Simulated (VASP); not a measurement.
# YS (Fm-3m) in VASP: further runs

The runs below take YS through single point, with r2SCAN.

All numbers are computed with VASP 6.6.1; they aren't measurements. Logs are shortened: lines on timing, memory, paths and dates and some standing lists are left out, and cuts for length are marked.

## (1) The crystal as given

Symmetry: Fm-3m, No. 225, cubic system. Conventional cell: a = 5.487 Å, b = 5.487 Å, c = 5.487 Å, α = 90.00°, β = 90.00°, γ = 90.00°. Around Y (site symmetry m-3m) lie 6 S at 2.74 Å. S (site symmetry m-3m) is surrounded by 6 Y at 2.74 Å.

## (2) Single point, r2SCAN

POSCAR reads:

```
YS
1.0
    0.0000000000      2.7436500000      2.7436500000
    2.7436500000      0.0000000000      2.7436500000
    2.7436500000      2.7436500000      0.0000000000
Y S
1 1
Direct
    0.5000000000      0.5000000000      0.5000000000
    0.0000000000      0.0000000000      0.0000000000
```

INCAR.step1 reads:

```
ALGO = Normal ; EDIFF = 1E-4
ENCUT = 520 ; GGA = PE
ISMEAR = 0 ; LASPH = T
LCHARG = F ; LREAL = F
LWAVE = T ; NBANDS = 16
NELM = 100 ; PREC = Accurate
SIGMA = 0.15
```

INCAR.step2 reads:

```
ALGO = Normal ; EDIFF = 1E-6
ENCUT = 520 ; ISIF = 2
ISMEAR = 0 ; ISTART = 1
LASPH = T ; LCHARG = T
LELF = T ; LMIXTAU = T
LREAL = F ; LVHAR = T
LWAVE = F ; METAGGA = R2SCAN
NBANDS = 16 ; NELM = 100
PREC = Accurate ; SIGMA = 0.15
```

KPOINTS reads:

```
k-points
0
Gamma
  16 16 16
```

Potentials or basis: VASP PAW PBE potentials, release 64 (Y_sv, S).

Command:

```bash
$ cat potpaw_PBE.64/Y_sv/POTCAR potpaw_PBE.64/S/POTCAR > POTCAR
$ cp INCAR.step1 INCAR
$ mpirun -np 1 vasp_std > vasp.out
$ cp INCAR.step2 INCAR
$ mpirun -np 1 vasp_std > vasp.out
```

OUTCAR:

```text
EDIFF = 1E-6
   ENCUT = 520
   ISIF = 2
   ISMEAR = 0
   ISTART = 1
   LASPH = T
   LREAL = F
   METAGGA = R2SCAN
   NELM = 100
   PREC = Accurate

 ion  position               nearest neighbor table
   1  0.500  0.500  0.500-   2 2.74   2 2.74   2 2.74   2 2.74   2 2.74   2 2.74
   2  0.000  0.000  0.000-   1 2.74   1 2.74   1 2.74   1 2.74   1 2.74   1 2.74

  LATTYP: Found a face centered cubic cell.
 ALAT       =     5.4873000000

  Lattice vectors:

 A1 = (   0.0000000000,   2.7436500000,   2.7436500000)
 A2 = (   2.7436500000,   0.0000000000,   2.7436500000)
 A3 = (   2.7436500000,   2.7436500000,   0.0000000000)

Analysis of symmetry for initial positions (statically):
=====================================================================
 Subroutine PRICEL returns:
 Original cell was already a primitive cell.

 Routine SETGRP: Setting up the symmetry group for a
 face centered cubic supercell.

 Subroutine GETGRP returns: Found 48 space group operations
 (whereof 48 operations were pure point group operations)
 out of a pool of 48 trial point group operations.

The static configuration has the point symmetry O_h .

Analysis of symmetry for dynamics (positions and initial velocities):
=====================================================================
 Subroutine PRICEL returns:
 Original cell was already a primitive cell.

 Routine SETGRP: Setting up the symmetry group for a
 face centered cubic supercell.

 Subroutine GETGRP returns: Found 48 space group operations
 (whereof 48 operations were pure point group operations)
 out of a pool of 48 trial point group operations.

The dynamic configuration has the point symmetry O_h .

 Subroutine INISYM returns: Found 48 space group operations
 (whereof 48 operations are pure point group operations),
 and found     1 'primitive' translations

----------------------------------------------------------------------------------------

                                     Primitive cell

  volume of cell :      41.3063

  direct lattice vectors                    reciprocal lattice vectors
     0.000000000  2.743650000  2.743650000    -0.182238988  0.182238988  0.182238988
     2.743650000  0.000000000  2.743650000     0.182238988 -0.182238988  0.182238988
     2.743650000  2.743650000  0.000000000     0.182238988  0.182238988 -0.182238988

  length of vectors
     3.880107040  3.880107040  3.880107040     0.315647187  0.315647187  0.315647187

  position of ions in fractional coordinates (direct lattice)
     0.500000000  0.500000000  0.500000000
     0.000000000  0.000000000  0.000000000

  ion indices of the primitive-cell ions
   primitive index   ion index
                 1           1
                 2           2

----------------------------------------------------------------------------------------

 KPOINTS: k-points

Automatic generation of k-mesh.
 Grid dimensions read from file:
 generate k-points for:   16   16   16

 Generating k-lattice:

  Cartesian coordinates                     Fractional coordinates (reciprocal lattice)
    -0.011389937  0.011389937  0.011389937     0.062500000  0.000000000  0.000000000
     0.011389937 -0.011389937  0.011389937     0.000000000  0.062500000  0.000000000
     0.011389937  0.011389937 -0.011389937     0.000000000  0.000000000  0.062500000

  Length of vectors
     0.019727949  0.019727949  0.019727949

  Shift w.r.t. Gamma in fractional coordinates (k-lattice)
     0.000000000  0.000000000  0.000000000

 Subroutine IBZKPT returns following result:
 ===========================================

 Found    145 irreducible k-points:

 Following reciprocal coordinates:
            Coordinates               Weight
  0.000000  0.000000  0.000000      1.000000
  0.062500  0.000000  0.000000      8.000000
  0.125000  0.000000  0.000000      8.000000
  0.187500  0.000000  0.000000      8.000000
  0.250000  0.000000  0.000000      8.000000
  0.312500  0.000000  0.000000      8.000000
[... 16 lines left out ...]
 -0.125000  0.062500  0.000000     24.000000
 -0.062500  0.062500  0.000000     12.000000
 [... further k-points ...]
   k-points           NKPTS =    145   k-points in BZ     NKDIM =    145   number of bands    NBANDS=     16
   number of dos      NEDOS =    301   number of ions     NIONS =      2
   total plane-waves  NPLWV =  27000
   dimension x,y,z NGX =    30 NGY =   30 NGZ =   30
   dimension x,y,z NGXF=    60 NGYF=   60 NGZF=   60
   ions per type =               1   1
   NGX,Y,Z   is equivalent  to a cutoff of  12.85, 12.85, 12.85 a.u.
   NGXF,Y,Z  is equivalent  to a cutoff of  25.71, 25.71, 25.71 a.u.
 SYSTEM =  unknown system
   PREC   = accura    normal or accurate (medium, high low for compatibility)
   ISTART =      1    job   : 0-new  1-cont  2-samecut
   ICHARG =      0    charge: 1-file 2-atom 10-const
   ISPIN  =      1    spin polarized calculation?
   LNONCOLLINEAR =      F non collinear calculations
   LSORBIT =      F    spin-orbit coupling
   LASPH  =      T    aspherical Exc in radial PAW
   ENCUT  =  520.0 eV  38.22 Ry    6.18 a.u.   7.21  7.21  7.21*2*pi/ulx,y,z
   NELM   =    100;   NELMIN=  2; NELMDL=  0     # of ELM steps
   EDIFF  = 0.1E-05   stopping-criterion for ELM
   LREAL  =      F    real-space projection
   EDIFFG = 0.1E-04   stopping-criterion for IOM
   NSW    =      0    number of steps for IOM
   IBRION =     -1    ionic relax: 0-MD 1-quasi-New 2-CG
   NFREE  =      0    steps in history (QN), initial steepest desc. (CG)
   ISIF   =      2    stress and relaxation
   ISYM   =      2    0-nonsym 1-usesym 2-fastsym
   POTIM  = 0.5000    time-step for ionic-motion
   TEBEG  =    0.0;   TEEND  =   0.0 temperature during run
   PSTRESS=    0.0 pullay stress
   NELECT =      17.0000    total number of electrons
   NUPDOWN=      -1.0000    fix difference up-down
   EMIN   =  10.00;   EMAX   =-10.00  energy-range for DOS
   EFERMI =   0.00;   METHOD = LEGACY
   ISMEAR =     0;   SIGMA  =   0.15  broadening in eV -4-tet -1-fermi 0-gaus
   EFERMI_NEDOS =   21; number of points for ismear=-14 and -15
   IALGO  =     38    algorithm
   IMIX   =      4    mixing-type and parameters
     AMIX     =   0.40;   BMIX     =  1.00
     AMIX_MAG =   1.60;   BMIX_MAG =  1.00
  volume/ion in A,a.u.               =      20.65       139.37
  Fermi-wavevector in a.u.,A,eV,Ry     =   1.217734  2.301184 20.175754  1.482876
  Thomas-Fermi vector in A             =   2.353044
   LORBIT       =      0    0 simple, 1 ext, 2 COOP (PROOUT), +10 PAW based schemes
   METAGGA = R2SCAN    functional components
   LHFCALC =     F    Hartree Fock is set to
   AEXX    =    0.0000 exact exchange contribution
   IVDW    =     0    specifies the selected vdW correction
   LEPSILON=     F    determine dielectric tensor
   LRPA    =     F    only Hartree local field effects (RPA)
 non-spin polarized calculation
 Gauss-broadening in eV      SIGMA  =   0.15
  energy-cutoff  :      520.00
  volume of cell :       41.31
 maximum number of plane-waves:      1139
 NGX is ok and might be reduce to    30
   NGX = 15   NGY = 15   NGZ = 15

 number of electron      16.9999999 magnetization

 Free energy of the ion-electron system (eV)
  ---------------------------------------------------
  ext. energy  EPLUGINS =         0.00000000
  ---------------------------------------------------
  free energy    TOTEN  =       -32.83534025 eV

  energy without entropy =      -32.82639354  energy(sigma->0) =      -32.83086690

 E-fermi :   7.1439     XC(G=0): -11.0646

 val. band max:        7.1228613324   @ k =   0.4375   0.1875   0.0625
 cond. band min:       7.1463188884   @ k =   0.3750   0.1250   0.0000
 fundamental gap:      0.0234575561
 Fermi energy:         7.1438562602

 k-point     1 :       0.0000    0.0000    0.0000
  band No.  band energies     occupation
      1     -37.9766      2.00000
      2     -17.2566      2.00000
      3     -17.2566      2.00000
      4     -17.2566      2.00000
      5      -8.9649      2.00000
      6       3.1975      2.00000
[... 8 lines left out ...]
     15      14.3110      0.00000
     16      19.8457      0.00000

 k-point     2 :       0.0625    0.0000    0.0000
  band No.  band energies     occupation
      1     -37.9754      2.00000
      2     -17.2754      2.00000
      3     -17.2578      2.00000
      4     -17.2578      2.00000
      5      -8.9188      2.00000
      6       2.9760      2.00000
[... 8 lines left out ...]
     15      14.4995      0.00000
     16      19.4696      0.00000

 k-point     3 :       0.1250    0.0000    0.0000
  band No.  band energies     occupation
      1     -37.9721      2.00000
      2     -17.3281      2.00000
      3     -17.2612      2.00000
      4     -17.2612      2.00000
      5      -8.7863      2.00000
      6       2.4273      2.00000
[... 8 lines left out ...]
     15      15.0100      0.00000
     16      18.6347      0.00000

 k-point     4 :       0.1875    0.0000    0.0000
  band No.  band energies     occupation
      1     -37.9671      2.00000
      2     -17.4051      2.00000
      3     -17.2662      2.00000
      4     -17.2662      2.00000
      5      -8.5843      2.00000
      6       1.7428      2.00000
[... 8 lines left out ...]
     15      15.5845      0.00000
     16      17.9343      0.00000
[... 324 lines left out ...]
 k-point    22 :      -0.1875    0.0625    0.0000
  band No.  band energies     occupation
      1     -37.9643      2.00000
      2     -17.4371      2.00000
      3     -17.2837      2.00000
      4     -17.2625      2.00000
      5      -8.4820      2.00000
      6       1.4066      2.00000
[... 8 lines left out ...]
     15      15.7556      0.00000
     16      16.9506      0.00000

 k-point    23 :      -0.1250    0.0625    0.0000
  band No.  band energies     occupation
      1     -37.9696      2.00000
      2     -17.3589      2.00000
      3     -17.2754      2.00000
      4     -17.2584      2.00000
      5      -8.6929      2.00000
      6       2.0405      2.00000
[... 8 lines left out ...]
     15      15.3512      0.00000
     16      17.8273      0.00000

 k-point    24 :      -0.0625    0.0625    0.0000
  band No.  band energies     occupation
      1     -37.9735      2.00000
      2     -17.3016      2.00000
      3     -17.2663      2.00000
      4     -17.2567      2.00000
      5      -8.8450      2.00000
      6       2.6085      2.00000
[... 8 lines left out ...]
     15      14.7961      0.00000
     16      18.8233      0.00000

 [... further k-points ...]
[... 5 lines left out ...]
  --------------------------------------------------------------------------------------
  -------------------------------------------------------------------------------------
  Total        0.5429975      0.5429975      0.5429975     -0.0000000     -0.0000000      0.0000000
  in kB       21.0616466     21.0616466     21.0616466     -0.0000000     -0.0000000      0.0000000
  external PRESSURE =      21.0616466 kB  Pullay stress =       0.0000000 kB

 VOLUME and BASIS-vectors are now :
 -----------------------------------------------------------------------------
  energy-cutoff  :      520.00
  volume of cell :       41.31
      direct lattice vectors                 reciprocal lattice vectors
     0.000000000  2.743650000  2.743650000    -0.182238988  0.182238988  0.182238988
     2.743650000  0.000000000  2.743650000     0.182238988 -0.182238988  0.182238988
     2.743650000  2.743650000  0.000000000     0.182238988  0.182238988 -0.182238988

 POSITION                                       TOTAL-FORCE (eV/Angst)
 -----------------------------------------------------------------------------------
      2.74365      2.74365      2.74365        -0.000000     -0.000000     -0.000000
      0.00000      0.00000      0.00000         0.000000      0.000000      0.000000
 -----------------------------------------------------------------------------------
    total drift:                                0.000000     -0.000000      0.000000

  FREE ENERGIE OF THE ION-ELECTRON SYSTEM (eV)
  ---------------------------------------------------
  free  energy   TOTEN  =       -32.8353402460 eV

  energy  without entropy=      -32.8263935443  energy(sigma->0) =      -32.83086690
```

Wall time 4.8 min (1 thread of Intel Xeon Platinum 8488C (Sapphire Rapids), shared host); peak memory 0.26 GiB.

Results:

```yaml
Free_energy: -32.8353 eV
Pressure: 2.1 GPa
Band_gap_on_the_k_mesh: none (metal or under the smearing width)
```

Levels at points of the mesh, in eV from the Fermi level:
```tsv
k point	band 6	band 7	band 8	band 9	band 10	band 11	band 12	band 13
(0.00, 0.00, 0.00)	-3.95	-3.95	-3.95	-0.21	-0.21	-0.21	0.67	0.67
(0.50, 0.00, 0.00)	-7.63	-5.79	-5.79	2.12	2.81	2.89	2.89	6.05
(0.50, 0.50, 0.00)	-6.10	-4.67	-4.67	-2.42	1.94	3.54	3.91	3.91
```

Caveat: the PAW data sets were made with another functional, which shifts forces and pressure a little.

## (3) Single point, r2SCAN

POSCAR is that of step 2.

INCAR.step1 reads:

```
SYSTEM = YS
ALGO = Normal
EDIFF = 1E-4
ENCUT = 520
GGA = PE
ISMEAR = 0
LASPH = .True.
LCHARG = .False.
LREAL = .False.
LWAVE = .True.
NBANDS = 16
NELM = 100
PREC = Accurate
SIGMA = 0.15
```

INCAR.step2 reads:

```
SYSTEM = YS
ALGO = Normal
EDIFF = 1E-6
ENCUT = 520
ISIF = 2
ISMEAR = 0
ISTART = 1
LASPH = .True.
LCHARG = .False.
LMIXTAU = .True.
LREAL = .False.
LWAVE = .False.
METAGGA = R2SCAN
NBANDS = 16
NELM = 100
PREC = Accurate
SIGMA = 0.15
```

KPOINTS reads:

```
k-points
0
Gamma
  16 16 16
  0 0 0
```

Potentials or basis: VASP PAW PBE potentials, release 64 (Y_sv, S).

Command:

```bash
$ cat potpaw_PBE.64/Y_sv/POTCAR potpaw_PBE.64/S/POTCAR > POTCAR
$ cp INCAR.step1 INCAR
$ mpirun -np 1 vasp_std > vasp.out
$ cp INCAR.step2 INCAR
$ mpirun -np 1 vasp_std > vasp.out
```

Wall time 5.1 min (1 thread of Intel Xeon Platinum 8488C (Sapphire Rapids), shared host); peak memory 0.26 GiB.

It converged, with:

| Item | Value |
| --- | --- |
| Free energy | -32.8353 eV |
| Pressure | 2.1 GPa |
| Band gap on the k mesh | none (metal or under the smearing width) |

Levels at points of the mesh, in eV from the Fermi level:
| k point | band 6 | band 7 | band 8 | band 9 | band 10 | band 11 | band 12 | band 13 |
| --- | --- | --- | --- | --- | --- | --- | --- | --- |
| (0.00, 0.00, 0.00) | -3.95 | -3.95 | -3.95 | -0.21 | -0.21 | -0.21 | 0.67 | 0.67 |
| (0.50, 0.00, 0.00) | -7.63 | -5.79 | -5.79 | 2.12 | 2.81 | 2.89 | 2.89 | 6.05 |
| (0.50, 0.50, 0.00) | -6.10 | -4.67 | -4.67 | -2.42 | 1.94 | 3.54 | 3.91 | 3.91 |

Caveat: the PAW data sets were made with another functional, which shifts forces and pressure a little.
